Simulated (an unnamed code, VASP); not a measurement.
## Hf16InSi15O64: VASP beside the unnamed code

Wanted: the spread between two codes on one cell, functional and k mesh. The cell is taken from a series of runs on this material, whose earlier steps may have relaxed, scaled, displaced or heated it; both programs get it as it stands.

Program: the unnamed code. Level of theory: plane waves, with VASP 6.6.1 beside it; PBE0 form with 15 % exact exchange. Results are calculated unless marked as measured.

**1. The starting structure**

The cell holds 96 atoms: 16 Hf, 15 Si, 64 O and 1 In. Its edges and angles: a = 11.056 Å, b = 11.056 Å, c = 11.056 Å, α = 106.9°, β = 106.9°, γ = 114.7°. It derives from HfSiO4 (HfSiO4 (I4_1/amd)). Nearest the centre at fractional (0.340, 0.248, 0.407): O36 at 0.47 Å, In96 at 1.41 Å, Hf2 at 2.23 Å, Hf15 at 2.34 Å, O47 at 2.44 Å, O65 at 2.70 Å, O54 at 2.76 Å, O53 at 2.76 Å. The cell carries charge −1.

**2. The unnamed code: single point, PBE0 form with 15 % exact exchange**

The unnamed code runs on its default PAW (the set named soft_2) files.

A single point takes one fixed geometry, so differences don't come from the geometry; what else differs is listed under the comparison.

Contents of input.yaml:

```yaml
crystal:
  checkpoint: "../q0_M1.hrelax.run"
  host: checkpoint
total_charge: -1
basis:
  ecutwfc: 420
  xc_grid: 2
hamiltonian:
  xc: { preset: pbe0, exx: 0.15 }
kpoints:
  mp_grid: { grid: [1, 1, 1] }
scf:
  occupations: { method: fixed }
  max_iter: 60
output:
  forces: true
  charged_corrections:
    epsilon: [3.92, 3.92, 4.15]
    static_epsilon: [12.02, 12.02, 11.97]
    defect_position: [0.3404, 0.247843, 0.407443]
  eigenvalues: true
  eigenstates: { localisation: true }
checkpoint:
  write: "../q0_M1.hyb2.at_qm1.run"
  compress: false
  write_wavefunctions: false
  write_every: 100000
```

Command:

```bash
> dft run input.yaml --threads 32 --pin off --max-ram 131891MiB --backend cuda --events-out ev --progress --plain --runs-dir out
```

Numbers of over 12 decimals in the logs are rounded to 6 here.

Log:

```text
crystal.checkpoint: the structure is that of <dir>, a `relax` run, at its step 16: its result, under pbe0 at a charge of 0 e; 96 atoms read, 0 with a starting moment; this deck's functional is {"exchange":"pbe","correlation":"pbe","exx":{"coeff":0.15,"omega":null}}; this deck's charge is -1 e; no density is read with it (checkpoint.read); crystal.structure_sha256 for this input is
Engine: dft, aarch64-unknown-linux-gnu
Pseudopotentials: kind: paw
Pseudopotential: Hf, paw, valence charge 26, recommended cutoff 420 eV (normal), Hf.paw
Pseudopotential: Si, paw, valence charge 4, recommended cutoff 420 eV (normal), Si.paw
Pseudopotential: O, paw, valence charge 6, recommended cutoff 420 eV (normal), O.paw
Pseudopotential: In, paw, valence charge 13, recommended cutoff 420 eV (normal), In.paw
Functional definition: unnamed
  parameter a_1 = 0.15
  exchange = (1 - a_1)*pbe_x + a_1*exact_x
  correlation = pbe_c
davidson cushion auto → on  (no smearing: the cushion is to keep the highest requested band from converging to the state above it; pin scf.eigensolver.cushion to override)
device memory: the entry about to start is reckoned to put 3.9 GiB on a device that reports 182.5 GiB free
GPU FFT provider: cuFFT
GPU libraries: cuBLAS 13.8.1, cuFFT 12.4.0, cuSOLVER 12.3.2
GPU matrix products: emulated (plane waves: as basis.precision tells), large ones in fixed point in workspaces of 1.00 GiB
Crystal: 96 atoms, lattice volume = 1033.884 Å³
Basis set: ecut = 420 eV, 20191 PW (Γ), exchange–correlation on 150×150×150 points (8 copies of the dense FFT grid, shifted against one another)
Bands: 533, of which v1, the nominal top of the filled ones, is band 437 counted from 1 (436 counted from 0)
Symmetry: 1 space group operations
Space group: P1 (ITA 1), of the structure as read, at distance tolerance 1.0e-4 Å
k-points: 1
Non-local potential: Hf, projectors of the file, l = 0: 3, l = 1: 2, l = 2: 2, l = 3: 3
Non-local potential: Si, projectors of the file, l = 0: 2, l = 1: 2, l = 2: 2
Non-local potential: O, projectors of the file, l = 0: 2, l = 1: 2, l = 2: 1
Non-local potential: In, projectors of the file, l = 0: 2, l = 1: 2, l = 2: 2, l = 3: 2
PAW form: soft (Blöchl's): semilocal exchange-correlation on the pseudo side does not see the compensation charge
PAW frozen core: Hf, regenerated for the run's functional, and the local potential with it (the file was generated under x = pbe(κ = 0.804, μ = 0.219515), c = pbe(β = 0.066725))
PAW frozen core: Si, regenerated for the run's functional, and the local potential with it (the file was generated under x = pbe(κ = 0.804, μ = 0.219515), c = pbe(β = 0.066725))
PAW frozen core: O, regenerated for the run's functional, and the local potential with it (the file was generated under x = pbe(κ = 0.804, μ = 0.219515), c = pbe(β = 0.066725))
PAW frozen core: In, regenerated for the run's functional, and the local potential with it (the file was generated under x = pbe(κ = 0.804, μ = 0.219515), c = pbe(β = 0.066725))
PAW one-centre angular grid: Hf, 590 points (default); XC on 64 Gauss nodes
PAW one-centre angular grid: Si, 110 points (default); XC on 64 Gauss nodes
PAW one-centre angular grid: O, 110 points (default); XC on 64 Gauss nodes
PAW one-centre angular grid: In, 590 points (default); XC on 64 Gauss nodes
Initial density: superposition of atomic densities (neutral atoms scaled as one to the charged cell's electrons: chi_scale 0, normalization atom), corrected by the library's trained network
Initial wavefunctions: pseudopotential atomic-orbital guess
GPU buffer pool allocated for 421875 grid points (all kernels)
GPU transforms: local potential and band sums: pruned to the plane-wave sphere, on 75×75×75
Functional: x = pbe(κ = 0.804, μ = 0.219515), c = pbe(β = 0.066725), warm-up for x = 0.85 pbe(κ = 0.804, μ = 0.219515) + 0.15 exact, c = pbe(β = 0.066725)
SCF iter   1: F=—  HF=-303114.714967 eV  |Δ(HF+E_count)|=         —  Δρ=4.58e-3  dr2=2.50e-1  Hψ=2336
preconditioner: auto → none  [insulator: Δε(μ)=3.822 eV  Ē_g=17.610 eV  n_scr=344 (ndim 8)  ℏωp=33.5 eV  f_vac=0.046]
SCF iter   2: F=—  HF=-303114.716690 eV  |Δ(HF+E_count)|=   1.72e-3  Δρ=2.77e-3  dr2=8.26e-2  Hψ=1797
SCF iter   3: F=—  HF=-303114.703364 eV  |Δ(HF+E_count)|=   1.33e-2  Δρ=1.19e-3  dr2=1.30e-2  Hψ=1353
SCF iter   4: F=—  HF=-303114.705496 eV  |Δ(HF+E_count)|=   2.13e-3  Δρ=5.52e-4  dr2=1.82e-3  Hψ=1259
SCF iter   5: F=-303114.707622 eV  HF=-303114.707104 eV  |Δ(HF+E_count)|=   1.61e-3  Δρ=2.62e-4  dr2=3.21e-4  Hψ=1445
SCF 1 stopped early in 5 iterations: F = -303114.707622 eV  dr2 = 3.21e-4
  greatest PAW one-centre occupation: 0.999 electrons in one spin orbital (limit 2), on the Hf atom at site 72 (counted from 0), in its partial waves of l = 0
device memory: the entry about to start is reckoned to put 4.9 GiB (of the 5.2 GiB reckoned in all, the device holds 0.3 GiB already) on a device that reports 182.2 GiB free
GPU FFT provider: cuFFT
GPU libraries: cuBLAS 13.8.1, cuFFT 12.4.0, cuSOLVER 12.3.2
GPU matrix products: emulated (plane waves: as basis.precision tells), large ones in fixed point in workspaces of 1.00 GiB
Initial density: handed on by an earlier stage of this run
Initial wavefunctions: those handed on with the density
GPU buffer pool allocated for 421875 grid points (all kernels)
[...]
preconditioner: auto → none  [insulator: Δε(μ)=5.217 eV  Ē_g=20.050 eV  n_scr=344 (ndim 8)  ℏωp=33.5 eV  f_vac=0.047]
SCF iter   2: F=—  HF=-303104.108766 eV  |Δ(HF+E_count)|=   3.69e-1  Δρ=4.10e-3  dr2=1.19e-1  Hψ=2281
SCF iter   3: F=—  HF=-303104.084202 eV  |Δ(HF+E_count)|=   2.46e-2  Δρ=1.45e-3  dr2=2.89e-2  Hψ=2126
SCF iter   4: F=—  HF=-303104.202010 eV  |Δ(HF+E_count)|=   1.18e-1  Δρ=9.88e-4  dr2=9.83e-3  Hψ=2009
SCF iter   5: F=—  HF=-303104.198408 eV  |Δ(HF+E_count)|=   3.60e-3  Δρ=3.47e-4  dr2=1.31e-3  Hψ=1667
iter 6 solved again at ethr=8.19e-9 eV; its pass at ethr=1.21e-7 eV (dr2=7.16e-5 eV) is discarded
SCF iter   6: F=—  HF=-303104.198146 eV  |Δ(HF+E_count)|=   2.62e-4  Δρ=1.27e-4  dr2=1.59e-4  Hψ=2453
SCF iter   7: F=—  HF=-303104.199108 eV  |Δ(HF+E_count)|=   9.62e-4  Δρ=1.35e-4  dr2=2.14e-4  Hψ=1754
SCF iter   8: F=-303104.199040 eV  HF=-303104.199061 eV  |Δ(HF+E_count)|=   4.65e-5  Δρ=4.30e-5  dr2=2.23e-5  Hψ=1493
SCF 2 stopped early in 8 iterations: F = -303104.199040 eV  dr2 = 2.23e-5
  Residual-converged pass: ⟨swp⟩=4.0  Hψ=1530  notcnv=0  max |occ|·‖R‖ = 6.5e-6 eV (tolerance 6.7e-6 eV)  dr2=2.25e-5  dr2_onsite=3.15e-6  max |Δocc| = 0.0e0
  greatest PAW one-centre occupation: 1.001 electrons in one spin orbital (limit 2), on the Hf atom at site 72 (counted from 0), in its partial waves of l = 0
hybrid outer 1: dexx = +1.115e-1 eV, tail = 1.47e-3 eV
GPU FFT provider: cuFFT
GPU libraries: cuBLAS 13.8.1, cuFFT 12.4.0, cuSOLVER 12.3.2
GPU matrix products: emulated (plane waves: as basis.precision tells), large ones in fixed point in workspaces of 1.00 GiB
GPU buffer pool allocated for 421875 grid points (all kernels)
GPU transforms: local potential and band sums: pruned to the plane-wave sphere, on 75×75×75
Exchange kernel: α = 0.1500, full range, Wigner–Seitz truncation, v(0) = 3544.5947 eV·Å³, q-mesh 1×1×1, nearest image of the exchange supercell L = 11.06 Å, pair-density grid 45×45×45, without the augmentation charges, whose exchange is taken in its separable form (sized by the pseudopotential files, 64×64×64 at the most), smooth part of the exact exchange by density-matrix convolution of real orbitals (pair densitie
Frozen-core exchange: fock
SCF iter   1: F=—  HF=-303104.195192 eV  |Δ(HF+E_count)|=         —  Δρ=3.60e-5  dr2=1.01e-5  Hψ=1175
preconditioner: auto → none  [insulator: Δε(μ)=5.008 eV  Ē_g=19.937 eV  n_scr=344 (ndim 8)  ℏωp=33.5 eV  f_vac=0.051]
SCF iter   2: F=—  HF=-303104.195198 eV  |Δ(HF+E_count)|=   5.80e-6  Δρ=1.58e-5  dr2=1.26e-6  Hψ=1999
SCF iter   3: F=—  HF=-303104.195198 eV  |Δ(HF+E_count)|=   2.33e-9  Δρ=7.27e-6  dr2=1.36e-7  Hψ=1287
SCF iter   4: F=—  HF=-303104.195198 eV  |Δ(HF+E_count)|=   4.69e-7  Δρ=2.67e-6  dr2=5.47e-8  Hψ=1766
SCF iter   5: F=—  HF=-303104.195198 eV  |Δ(HF+E_count)|=   1.41e-8  Δρ=1.64e-6  dr2=3.50e-8 sched 6.19e-12)  Hψ=1520
SCF iter   6: F=-303104.195198 eV  HF=-303104.195198 eV  |Δ(HF+E_count)|=   9.78e-9  Δρ=2.13e-7  dr2=3.69e-10 sched 3.94e-12)  Hψ=1181
SCF 3 converged in 6 iterations: F = -303104.195198 eV  dr2 = 3.69e-10
  Residual-converged pass: ⟨swp⟩=3.0  Hψ=1200  notcnv=0  max |occ|·‖R‖ = 1.1e-6 eV (tolerance 1.3e-6 eV)  dr2=2.96e-10  dr2_onsite=2.81e-11  max |Δocc| = 0.0e0
hybrid outer 2: dexx = +4.776e-6 eV, tail = 5.57e-8 eV, Δε = 3.80e-3 eV (about 6.19e-5 eV left of the loop's levels), ΔF = 4.90e-3 eV/Å (tail 6.96e-4)
the search or the solves at the SCF's close seem to have found levels that the self-consistency loop had missed (the run counts 1). By its estimate they hold under 1e-12 electrons; where the run keeps them, the occupations were computed again with them
hybrid SCF converged: 2 outer / 14 inner (+5 warm-up), last move |dexx| = 4.78e-6 eV, tail = 5.57e-8 eV
Stability not checked: this state was not tested for a lower state beside it, because the functional holds exact exchange (a hybrid, or Hartree-Fock), whose exchange loop this test does not read (fock_operator; see scf.lower_state_search)
Free energy (F): -303104.195198 eV
Frozen-core exchange: fock
Harris-Foulkes:  -303104.195198 eV  (|F-HF|=2.33e-10)
Internal energy: -303104.195198 eV  (E = F + TS)
E sigma→0 (E₀):  -303104.195198 eV
Fermi energy:    10.958794 eV
--- Per-component energies (eV) ---
  E_band       = -3009.748072
  E_kinetic    = 19042.040848
  E_local      = -128119.910923  (includes V_loc(G=0)·N_el)
  E_nonlocal   = -16248.605998
  E_hartree    = 57295.165818
  E_xc         = -9146.072428
  E_vxc        = -9618.959770  (∫ρ·V_xc dr)
  E_exx        = -2161.070874  (= α·E_x^exact, valence–valence)
  E_paw        = -132002.892544  (= ΣΔE_a)
  E_vpaw       = 21667.338537  (= ΣTr[D̂ρ^β])
  E_aug_tail   = 0.160546  (compensation charges beyond the density's cutoff)
  E_ewald      = -91772.734514
  E_core_change = 9.724875  (= ΣΔE_core)
  E_smearing   = -0.000000  (= −TS)
  E_closure    = -0.000004  (closes the sum)
  E_deformation_potential = -19.617603  (in the stress; not in F)
  Σ components = -303104.195198   (vs F -303104.195198, Δ=0.00e0)
--- Forces (eV/Å), atoms counted from 1 ---
  atom   1  Hf     0.11864779    -0.00042939    -0.07557832
  atom   2  Hf     0.71212890    -0.00148022     0.04853709
  atom   3  Si     0.26137472     0.87792686     0.26648791
  atom   4  Si     0.06200326     0.02748184     0.11072656
  atom   5  O     -0.07395109    -0.49603221    -0.65099628
  atom   6  O      0.12390482    -0.32814064    -0.22981230
  [... 90 more lines of this table ...]
  max |Σ_I F_I| component: 8.72e-5 eV/Å
--- Charged-cell corrections in eV (Makov–Payne, q = -1.000 e, ε = [3.920, 3.920, 4.150] of the electrons, [12.020, 12.020, 11.970] with the ions) ---
  F (periodic)     = -303104.195198  (uncorrected; the corrections below are reported, never added to it)
  E_corr1          = +0.514517  (monopole, q²α_M/2ε̄L, of the cell on which ε is isotropic)
  F Makov-Payne    = n/a  (the rows are of the electrons' constant alone; dft place-levels tells what screens the charge)
  no potential alignment in this run, which stands beside a crystal: run the host's input off dft write-host-input, and read the two finished runs by dft place-levels (neither reads a slab, a wire or a sheet, whose cell leaves a vacuum)
--- Band table (eV) ---
  k-point 0: bands = ["-52.9172", "-52.9103", "-52.9096", "-52.8858", "-52.8857", "-52.8456", "-52.7765", "-52.7765", "-52.7244", "-52.7242", "-52.5909", "-52.4931", "-52.4928", "-52.4646", "-52.0701"
```

Elapsed: 7.9 s, on 1 × NVIDIA GB200 with 32 threads of Arm Neoverse V2, shared host.

**3. VASP: single point, PBE0 form with 15 % exact exchange**

The same cell, functional and mesh now go to VASP, with its own data sets.

Lines of VASP's logs that name or quote its potential files are left out.

The run reads the wave functions of an earlier VASP run, which isn't shown here.

Contents of INCAR:

```
SYSTEM = Hf16InSi15O64
PREC = Accurate
ENCUT = 520
EDIFF = 1E-06
NELM = 100
ISMEAR = 0
SIGMA = 0.01
LREAL = Auto
ALGO = Normal
LHFCALC = .TRUE.
AEXX = 0.15
GGA = PE
LASPH = .TRUE.
NELECT = 618
NBANDS = 376
PRECFOCK = Fast
LORBIT = 11
LWAVE = .FALSE.
LCHARG = .FALSE.
ISIF = 2
```

Contents of POSCAR:

```
Hf16InSi15O64
1.0
   -6.5820231950      6.5820231950      5.9661339224
    6.5820231950     -6.5820231950      5.9661339224
    6.5820231950      6.5820231950     -5.9661339224
Hf Si O In
16 15 64 1
Direct
    0.0001200000      0.0010900000      0.0019100000
    0.3857100000      0.1286100000      0.2431300000
    0.9928700000      0.9970900000      0.5044500000
    0.3691800000      0.1198600000      0.7525900000
[... 1 atom line left out ...]
    0.3721600000      0.6244600000      0.2500400000
[... 1 atom line left out ...]
    0.3775100000      0.6329500000      0.7556500000
[... 1 atom line left out ...]
    0.8674800000      0.1198400000      0.2509100000
    0.4994100000      0.0011000000      0.5011900000
[... 3 atom lines left out ...]
    0.5112000000      0.5065300000      0.4955300000
[... 1 atom line left out ...]
    0.1256200000      0.3751600000      0.2534600000
    0.2496300000      0.2505000000      0.0012300000
[... 1 atom line left out ...]
    0.1261100000      0.8765700000      0.2506900000
[... 3 atom lines left out ...]
    0.6338500000      0.3775200000      0.2438900000
[... 1 atom line left out ...]
    0.6219100000      0.3751500000      0.7497500000
    0.7494900000      0.2505000000      0.5011000000
[... 4 atom lines left out ...]
    0.0340100000      0.1448800000      0.4093400000
    0.0351600000      0.3772000000      0.3443800000
    0.0412100000      0.1933500000      0.1660900000
    0.2528600000      0.1577400000      0.0894600000
    0.3772500000      0.2709800000      0.3939400000
    0.3085500000      0.4698100000      0.3495600000
    0.1231000000      0.4631400000      0.1588400000
    0.3405700000      0.4322300000      0.0949500000
[... 3 atom lines left out ...]
    0.2357600000      0.1449000000      0.6111500000
[... 1 atom line left out ...]
    0.3072800000      0.4631100000      0.8389200000
    0.1244200000      0.4631300000      0.6560600000
    0.3513500000      0.4440800000      0.5929500000
[... 1 atom line left out ...]
    0.0371700000      0.8809000000      0.3439700000
[... 3 atom lines left out ...]
    0.3081500000      0.9725600000      0.3475100000
    0.1252700000      0.9725400000      0.1646100000
    0.3389500000      0.9293200000      0.0905800000
[... 7 atom lines left out ...]
    0.3422900000      0.9324400000      0.5958900000
    0.5685100000      0.1577500000      0.4051100000
    0.5540500000      0.3933600000      0.3395200000
    0.5393100000      0.1937700000      0.1547000000
[... 6 atom lines left out ...]
    0.5330300000      0.3772000000      0.8422600000
    0.5274200000      0.1933300000      0.6523600000
[... 2 atom lines left out ...]
    0.8045000000      0.4631200000      0.8402400000
    0.6204600000      0.4698100000      0.6614800000
    0.8374900000      0.4322300000      0.5918800000
    0.5696100000      0.6629500000      0.4066800000
[... 6 atom lines left out ...]
    0.8367600000      0.9324300000      0.0903600000
[... 2 atom lines left out ...]
    0.5386300000      0.6967100000      0.6582800000
    0.7564700000      0.6629600000      0.5935600000
[... 4 atom lines left out ...]
    0.2412300000      0.2064300000      0.4655000000
```

Contents of KPOINTS:

```
Automatic mesh
0
Gamma
1 1 1
0 0 0
```

The projector-augmented-wave data sets are Hf_pv, Si, O and In_d (PBE family, release 64).

Command:

```bash
> export OMP_NUM_THREADS=3
> mpirun -np 1 vasp_gam
```

Log:

```text
[banner, memory and clock lines left out]
running    1 mpi-ranks, on    1 nodes
[...]
Offloading initialized ...    1 GPUs detected
[...]
LDA part: xc-table for (Slater+PW92), standard interpolation
 found WAVECAR, reading the header
 POSCAR, INCAR and KPOINTS ok, starting setup
[...]
reading WAVECAR
 the WAVECAR file was read successfully
 initial charge from wavefunction
 entering main loop
       N       E                     dE             d eps       ncg     rms          rms(c)
DAV:   1    -0.998919165139E+03   -0.99892E+03   -0.70327E+00   824   0.555E+00    0.882E+00
DAV:   2    -0.998901994931E+03    0.17170E-01   -0.44929E-01  1056   0.138E+00    0.666E+00
DAV:   3    -0.998860864156E+03    0.41131E-01   -0.93119E-02   896   0.572E-01    0.448E+00
DAV:   4    -0.998856519604E+03    0.43446E-02   -0.15893E-02  1064   0.249E-01    0.311E+00
[...]
DAV:  12    -0.998854252051E+03   -0.18921E-05   -0.82625E-07   480   0.272E-03    0.545E-02
DAV:  13    -0.998854253298E+03   -0.12466E-05   -0.51292E-07   448   0.216E-03    0.324E-02
DAV:  14    -0.998854254065E+03   -0.76663E-06   -0.28623E-07   448   0.167E-03
   1 F= -.99885425E+03 E0= -.99885425E+03  d E =-.835427E-53
```

OUTCAR, selected parts (step 3):

```text
  FREE ENERGIE OF THE ION-ELECTRON SYSTEM (eV)
  ---------------------------------------------------
  free  energy   TOTEN  =      -998.8542540646 eV

  energy  without entropy=     -998.8542540646  energy(sigma->0) =     -998.85425406
```

The k-mesh is coarse for unscreened exact exchange, which converges slowly with it. Harder data sets than Hf_pv exist (the GW ones), and pressures, volumes and forces can shift noticeably with them.

**4. Side by side**

Known differences besides the potentials themselves: exact exchange at q = 0 is treated differently, which shows on coarse meshes; VASP keeps PBE cores, the unnamed code makes them for the functional; fixed occupations in the unnamed code, narrow Gaussian smearing in VASP; the cutoff is 420 eV in the unnamed code and 520 eV in VASP (PREC = Accurate, projectors in real space); VASP takes a coarser grid for exact exchange (PRECFOCK = Fast). Total energies have different zeros and are not compared.

The two programs side by side:

```csv
quantity,unnamed code,VASP,difference
gap on the k mesh (eV),5.009,4.952,+0.057
```

Forces on 9 of the 96 atoms, those with the largest forces and the largest differences (eV/Å; atoms numbered as in POSCAR):

```csv
atom,"unnamed code x, y, z","VASP x, y, z"
Hf8,"-4.520, -0.001, -0.489","-4.487, 0.000, -0.477"
Hf15,"1.979, -0.001, -2.753","1.933, 0.001, -2.767"
O32,"-0.074, -0.496, -0.651","-0.082, -0.670, -0.831"
O36,"-1.263, -0.001, 0.211","-1.397, 0.000, 0.387"
O37,"-0.392, -0.858, 0.617","-0.404, -0.719, 0.782"
O43,"-0.073, 0.496, -0.653","-0.081, 0.669, -0.832"
O65,"-0.336, 0.000, 0.106","-0.137, 0.001, -0.045"
O78,"-0.392, 0.859, 0.617","-0.405, 0.717, 0.782"
In96,"2.132, -0.002, 1.820","2.089, -0.002, 1.845"
```

The forces differ by 104 meV/Å r.m.s., which is 21.7 % of the r.m.s. force of 0.480 eV/Å (both taken over all components). A gap on the mesh is an upper bound, since the band edges may lie between its points; neither run holds spin-orbit coupling, which can move the band edges of a compound of Hf. The cell carries a charge of -1 e against a uniform background, so its pressure also hangs on how the neutralising background is counted, and in a defect's cell a gap may be the spacing between its levels.

**5. Results**

```yaml
r_m_s_force_difference_single_point_pbe0_form_with_15_exact_exchange: 22 % of the r.m.s. force
difference_in_gap_on_the_k_mesh_single_point_pbe0_form_with_15_exact_exchange: 0.057 eV
```

The r.m.s. force difference is 22 % of the r.m.s. force (single point, PBE0 form with 15 % exact exchange), beyond the 3 % picked in this series as the mark of a large difference. The data sets hold unlike numbers of valence electrons (874 in the unnamed code and 618 in VASP), so part of the differences may come from the potentials. What causes the difference of the single point, PBE0 form with 15 % exact exchange pair stays open here. How closely two codes agree says nothing of how well the functional describes the real material.

[Lines on the potential files, build, host, timing and source positions are cut from VASP's logs without a mark.]

[Logs are printed without paths, hosts, clocks, repeated set-up lines and the standing remarks that a program may print on its own settings, such as how far it seeks lower states.]

[Hosts, paths, dates, database ids (printed as entryN), source tags and the programs' standing remarks are cut or masked in the printed files.]

[VASP runs that did not converge can be left out without a line of their own.]
